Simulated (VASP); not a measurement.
# KTiSeS (R3m) in VASP: single point with PBE

Aim: the single point of KTiSeS with PBE.

All numbers are computed with VASP 6.6.1; they aren't measurements. Logs are shortened: lines on timing, memory, paths and dates and some standing lists are left out, and cuts for length are marked.

## Step 1: The cell of the first run

The structure is trigonal, space group R3m (No. 160). Conventional cell: a = 3.704 Å, b = 3.704 Å, c = 22.547 Å, α = 90.00°, β = 90.00°, γ = 120.00°. Se (site symmetry 3m) has 3 Ti at 2.62 Å and 3 K at 3.23 Å within 3.5 Å. Within 3.3 Å of Ti (site symmetry 3m) lie 3 S at 2.52 Å and 3 Se at 2.62 Å. K (site symmetry 3m) has 3 S at 3.09 Å and 3 Se at 3.23 Å and 6 K at 3.70 Å within 4.1 Å. S (site symmetry 3m) has 3 Ti at 2.52 Å and 3 K at 3.09 Å within 3.3 Å.

## Step 2: Single point, PBE

File INCAR:

```
ALGO = Normal
EDIFF = 1E-7
ENCUT = 520
GGA = PE
ISIF = 2
ISMEAR = -1
LASPH = T
LCHARG = F
LREAL = F
LWAVE = F
NBANDS = 24
NELM = 60
PREC = Accurate
SIGMA = 0.05
```

File KPOINTS:

```
k-points
0
Gamma
  7 7 7
```

File POSCAR:

```
KTiSeS
1.0
    1.8518283027      1.0691535674      7.5157292275
   -1.8518283027      1.0691535674      7.5157292275
    0.0000000000     -2.1383071398      7.5157292268
Se Ti K S
1 1 1 1
Direct
    0.2699400929      0.2699400929      0.2699400929
    0.0041071988      0.0041071988      0.0041071988
    0.4957303777      0.4957303777      0.4957303777
    0.7302223306      0.7302223306      0.7302223306
```

Potentials or basis: VASP PAW PBE potentials, release 64 (Se, Ti_sv, K_sv, S).

The run is started by

```sh
> cat potpaw_PBE.64/Se/POTCAR potpaw_PBE.64/Ti_sv/POTCAR potpaw_PBE.64/K_sv/POTCAR potpaw_PBE.64/S/POTCAR > POTCAR
> mpirun -np 1 vasp_std > vasp.out
```

OUTCAR:

```text
EDIFF = 1E-7
   ENCUT = 520
   GGA = PE
   ISIF = 2
   ISMEAR = -1
   LASPH = T
   LREAL = F
   NELM = 60
   PREC = Accurate

 ion  position               nearest neighbor table
   1  0.270  0.270  0.270-   2 2.62   2 2.62   2 2.62   3 3.23   3 3.23   3 3.23
   2  0.004  0.004  0.004-   4 2.52   4 2.52   4 2.52   1 2.62   1 2.62   1 2.62
   3  0.496  0.496  0.496-   4 3.09   4 3.09   4 3.09   1 3.23   1 3.23   1 3.23
   4  0.730  0.730  0.730-   2 2.52   2 2.52   2 2.52   3 3.09   3 3.09   3 3.09

  LATTYP: Found a trigonal (rhomboedric) cell.
 ALAT       =     7.8139966237
 COS(alpha) =     0.8876727848

  Lattice vectors:

 A1 = (   1.8518283027,   1.0691535674,   7.5157292275)
 A2 = (  -1.8518283027,   1.0691535674,   7.5157292275)
 A3 = (   0.0000000000,  -2.1383071398,   7.5157292268)

Analysis of symmetry for initial positions (statically):
=====================================================================
 Subroutine PRICEL returns:
 Original cell was already a primitive cell.

 Routine SETGRP: Setting up the symmetry group for a
 trigonal (rhombohedral) supercell.

 Subroutine GETGRP returns: Found  6 space group operations
 (whereof  6 operations were pure point group operations)
 out of a pool of 12 trial point group operations.

The static configuration has the point symmetry C_3v.

Analysis of symmetry for dynamics (positions and initial velocities):
=====================================================================
 Subroutine PRICEL returns:
 Original cell was already a primitive cell.

 Routine SETGRP: Setting up the symmetry group for a
 trigonal (rhombohedral) supercell.

 Subroutine GETGRP returns: Found  6 space group operations
 (whereof  6 operations were pure point group operations)
 out of a pool of 12 trial point group operations.

The dynamic configuration has the point symmetry C_3v.

 Subroutine INISYM returns: Found  6 space group operations
 (whereof  6 operations are pure point group operations),
 and found     1 'primitive' translations

----------------------------------------------------------------------------------------

                                     Primitive cell

  volume of cell :      89.2819

  direct lattice vectors                    reciprocal lattice vectors
     1.851828303  1.069153567  7.515729227     0.270003434  0.155886555  0.044351429
    -1.851828303  1.069153567  7.515729227    -0.270003434  0.155886555  0.044351429
     0.000000000 -2.138307140  7.515729227     0.000000000 -0.311773110  0.044351429

  length of vectors
     7.813996624  7.813996624  7.813996624     0.314911926  0.314911926  0.314911926

  position of ions in fractional coordinates (direct lattice)
     0.269940093  0.269940093  0.269940093
     0.004107199  0.004107199  0.004107199
     0.495730378  0.495730378  0.495730378
     0.730222331  0.730222331  0.730222331

  ion indices of the primitive-cell ions
   primitive index   ion index
                 1           1
                 2           2
                 3           3
                 4           4

----------------------------------------------------------------------------------------

 KPOINTS: k-points

Automatic generation of k-mesh.
 Grid dimensions read from file:
 generate k-points for:    7    7    7

 Generating k-lattice:

  Cartesian coordinates                     Fractional coordinates (reciprocal lattice)
     0.038571919  0.022269508  0.006335918     0.142857143  0.000000000  0.000000000
    -0.038571919  0.022269508  0.006335918     0.000000000  0.142857143  0.000000000
     0.000000000 -0.044539016  0.006335918    -0.000000000 -0.000000000  0.142857143

  Length of vectors
     0.044987418  0.044987418  0.044987418

  Shift w.r.t. Gamma in fractional coordinates (k-lattice)
     0.000000000  0.000000000  0.000000000

 Subroutine IBZKPT returns following result:
 ===========================================

 Found     44 irreducible k-points:

 Following reciprocal coordinates:
            Coordinates               Weight
  0.000000  0.000000  0.000000      1.000000
  0.142857  0.000000  0.000000      6.000000
  0.285714 -0.000000 -0.000000      6.000000
  0.428571  0.000000 -0.000000      6.000000
  0.142857  0.142857  0.000000      6.000000
  0.285714  0.142857 -0.000000     12.000000
[... 16 lines left out ...]
  0.285714  0.285714  0.142857      6.000000
  0.428571  0.285714  0.142857     12.000000
 [... further k-points ...]
   k-points           NKPTS =     44   k-points in BZ     NKDIM =     44   number of bands    NBANDS=     24
   number of dos      NEDOS =    301   number of ions     NIONS =      4
   total plane-waves  NPLWV = 216000
   dimension x,y,z NGX =    60 NGY =   60 NGZ =   60
   dimension x,y,z NGXF=   120 NGYF=  120 NGZF=  120
   ions per type =               1   1   1   1
   NGX,Y,Z   is equivalent  to a cutoff of  12.77, 12.77, 12.77 a.u.
   NGXF,Y,Z  is equivalent  to a cutoff of  25.53, 25.53, 25.53 a.u.
 SYSTEM =  unknown system
   PREC   = accura    normal or accurate (medium, high low for compatibility)
   ISTART =      0    job   : 0-new  1-cont  2-samecut
   ICHARG =      2    charge: 1-file 2-atom 10-const
   ISPIN  =      1    spin polarized calculation?
   LNONCOLLINEAR =      F non collinear calculations
   LSORBIT =      F    spin-orbit coupling
   LASPH  =      T    aspherical Exc in radial PAW
   ENCUT  =  520.0 eV  38.22 Ry    6.18 a.u.  14.53 14.53 14.53*2*pi/ulx,y,z
   NELM   =     60;   NELMIN=  2; NELMDL= -5     # of ELM steps
   EDIFF  = 0.1E-06   stopping-criterion for ELM
   LREAL  =      F    real-space projection
   EDIFFG = 0.1E-05   stopping-criterion for IOM
   NSW    =      0    number of steps for IOM
   IBRION =     -1    ionic relax: 0-MD 1-quasi-New 2-CG
   NFREE  =      0    steps in history (QN), initial steepest desc. (CG)
   ISIF   =      2    stress and relaxation
   ISYM   =      2    0-nonsym 1-usesym 2-fastsym
   POTIM  = 0.5000    time-step for ionic-motion
   TEBEG  =    0.0;   TEEND  =   0.0 temperature during run
   PSTRESS=    0.0 pullay stress
   NELECT =      33.0000    total number of electrons
   NUPDOWN=      -1.0000    fix difference up-down
   EMIN   =  10.00;   EMAX   =-10.00  energy-range for DOS
   EFERMI =   0.00;   METHOD = LEGACY
   ISMEAR =    -1;   SIGMA  =   0.05  broadening in eV -4-tet -1-fermi 0-gaus
   EFERMI_NEDOS =   21; number of points for ismear=-14 and -15
   IALGO  =     38    algorithm
   IMIX   =      4    mixing-type and parameters
     AMIX     =   0.40;   BMIX     =  1.00
     AMIX_MAG =   1.60;   BMIX_MAG =  1.00
  volume/ion in A,a.u.               =      22.32       150.63
  Fermi-wavevector in a.u.,A,eV,Ry     =   1.174875  2.220192 18.780555  1.380332
  Thomas-Fermi vector in A             =   2.311265
   LORBIT       =      0    0 simple, 1 ext, 2 COOP (PROOUT), +10 PAW based schemes
   GGA     = PE    functional components
   LHFCALC =     F    Hartree Fock is set to
   AEXX    =    0.0000 exact exchange contribution
   IVDW    =     0    specifies the selected vdW correction
   LEPSILON=     F    determine dielectric tensor
   LRPA    =     F    only Hartree local field effects (RPA)
 non-spin polarized calculation
  energy-cutoff  :      520.00
  volume of cell :       89.28
 maximum number of plane-waves:      2422
 NGX is ok and might be reduce to    60
   NGX = 29   NGY = 29   NGZ = 29

 number of electron      33.0000002 magnetization

 Free energy of the ion-electron system (eV)
  ---------------------------------------------------
  ext. energy  EPLUGINS =         0.00000000
  ---------------------------------------------------
  free energy    TOTEN  =       -21.52043924 eV

  energy without entropy =      -21.48529059  energy(sigma->0) =      -21.50286491

 E-fermi :   4.9749     XC(G=0):  -9.5231

 val. band max:        4.9746891720   @ k =  -0.4286   0.2857   0.1429
 cond. band min:       4.9848636708   @ k =   0.4286   0.4286   0.2857
 fundamental gap:      0.0101744988
 Fermi energy:         4.9749306271

 k-point     1 :       0.0000    0.0000    0.0000
  band No.  band energies     occupation
      1     -53.0435      2.00000
      2     -29.3075      2.00000
      3     -29.3075      2.00000
      4     -29.1934      2.00000
      5     -26.3157      2.00000
      6     -10.0683      2.00000
[... 16 lines left out ...]
     23       9.1155      0.00000
     24       9.7618      0.00000

 k-point     2 :       0.1429    0.0000    0.0000
  band No.  band energies     occupation
      1     -53.0428      2.00000
      2     -29.3177      2.00000
      3     -29.3099      2.00000
      4     -29.1914      2.00000
      5     -26.3049      2.00000
      6     -10.0137      2.00000
[... 16 lines left out ...]
     23       9.6504      0.00000
     24      10.3187      0.00000

 k-point     3 :       0.2857   -0.0000   -0.0000
  band No.  band energies     occupation
      1     -53.0411      2.00000
      2     -29.3405      2.00000
      3     -29.3151      2.00000
      4     -29.1869      2.00000
      5     -26.2804      2.00000
      6     -10.0390      2.00000
[... 16 lines left out ...]
     23       9.0394      0.00000
     24      10.4344      0.00000

 k-point     4 :       0.4286    0.0000   -0.0000
  band No.  band energies     occupation
      1     -53.0398      2.00000
      2     -29.3587      2.00000
      3     -29.3193      2.00000
      4     -29.1833      2.00000
      5     -26.2607      2.00000
      6     -10.2110      2.00000
[... 16 lines left out ...]
     23       9.4869      0.00000
     24      10.1307      0.00000

 k-point     5 :       0.1429    0.1429    0.0000
  band No.  band energies     occupation
      1     -53.0428      2.00000
      2     -29.3177      2.00000
      3     -29.3099      2.00000
      4     -29.1914      2.00000
      5     -26.3049      2.00000
      6     -10.0230      2.00000
[... 451 lines left out ...]
 k-point    22 :      -0.1429    0.1429    0.1429
  band No.  band energies     occupation
      1     -53.0411      2.00000
      2     -29.3405      2.00000
      3     -29.3151      2.00000
      4     -29.1869      2.00000
      5     -26.2804      2.00000
      6     -10.0435      2.00000
[... 16 lines left out ...]
     23       8.8592      0.00000
     24      10.2915      0.00000

 k-point    23 :       0.2857    0.2857    0.1429
  band No.  band energies     occupation
      1     -53.0428      2.00000
      2     -29.3177      2.00000
      3     -29.3099      2.00000
      4     -29.1914      2.00000
      5     -26.3049      2.00000
      6     -10.0619      2.00000
[... 16 lines left out ...]
     23       9.6401      0.00000
     24      10.2204      0.00000

 k-point    24 :       0.4286    0.2857    0.1429
  band No.  band energies     occupation
      1     -53.0416      2.00000
      2     -29.3328      2.00000
      3     -29.3151      2.00000
      4     -29.1881      2.00000
      5     -26.2872      2.00000
      6      -9.9691      2.00000
[... 16 lines left out ...]
     23       9.3146      0.00000
     24      10.6159      0.00000

 [... further k-points ...]
[... 5 lines left out ...]
  --------------------------------------------------------------------------------------
  -------------------------------------------------------------------------------------
  Total        0.0628503      0.0628503      0.0826605      0.0000000     -0.0000000      0.0000000
  in kB        1.1278591      1.1278591      1.4833558      0.0000000     -0.0000000      0.0000000
  external PRESSURE =       1.2463580 kB  Pullay stress =       0.0000000 kB

 VOLUME and BASIS-vectors are now :
 -----------------------------------------------------------------------------
  energy-cutoff  :      520.00
  volume of cell :       89.28
      direct lattice vectors                 reciprocal lattice vectors
     1.851828303  1.069153567  7.515729227     0.270003434  0.155886555  0.044351429
    -1.851828303  1.069153567  7.515729227    -0.270003434  0.155886555  0.044351429
     0.000000000 -2.138307140  7.515729227     0.000000000 -0.311773110  0.044351429

 POSITION                                       TOTAL-FORCE (eV/Angst)
 -----------------------------------------------------------------------------------
      0.00000     -0.00000      6.08639         0.000000      0.000000     -0.006872
      0.00000     -0.00000      0.09261         0.000000     -0.000000      0.000372
      0.00000     -0.00000     11.17733         0.000000     -0.000000      0.003668
      0.00000     -0.00000     16.46446         0.000000     -0.000000      0.002832
 -----------------------------------------------------------------------------------
    total drift:                                0.000000      0.000000      0.000122

  FREE ENERGIE OF THE ION-ELECTRON SYSTEM (eV)
  ---------------------------------------------------
  free  energy   TOTEN  =       -21.5204392402 eV

  energy  without entropy=      -21.4852905896  energy(sigma->0) =      -21.50286491
```

It took 4.1 min on 1 thread of Intel Xeon 6975P-C (Granite Rapids), shared host; peak memory 0.55 GiB.

What came out:

| Item | Value |
| --- | --- |
| Free energy | -21.5204 eV |
| Pressure | 0.1 GPa |
| Largest force | 0.007 eV/Å |

Forces on the atoms (eV/Å):
```
Se   0.000  0.000 -0.007
Ti   0.000  0.000  0.000
K    0.000  0.000  0.004
S    0.000  0.000  0.003
```

Levels at points of the mesh, in eV from the Fermi level:
```
           k point  band 14  band 15  band 16  band 17  band 18  band 19  band 20  band 21
(0.00, 0.00, 0.00)    -2.15    -1.13    -1.13    -0.03    -0.03     0.20     1.98     2.22
```
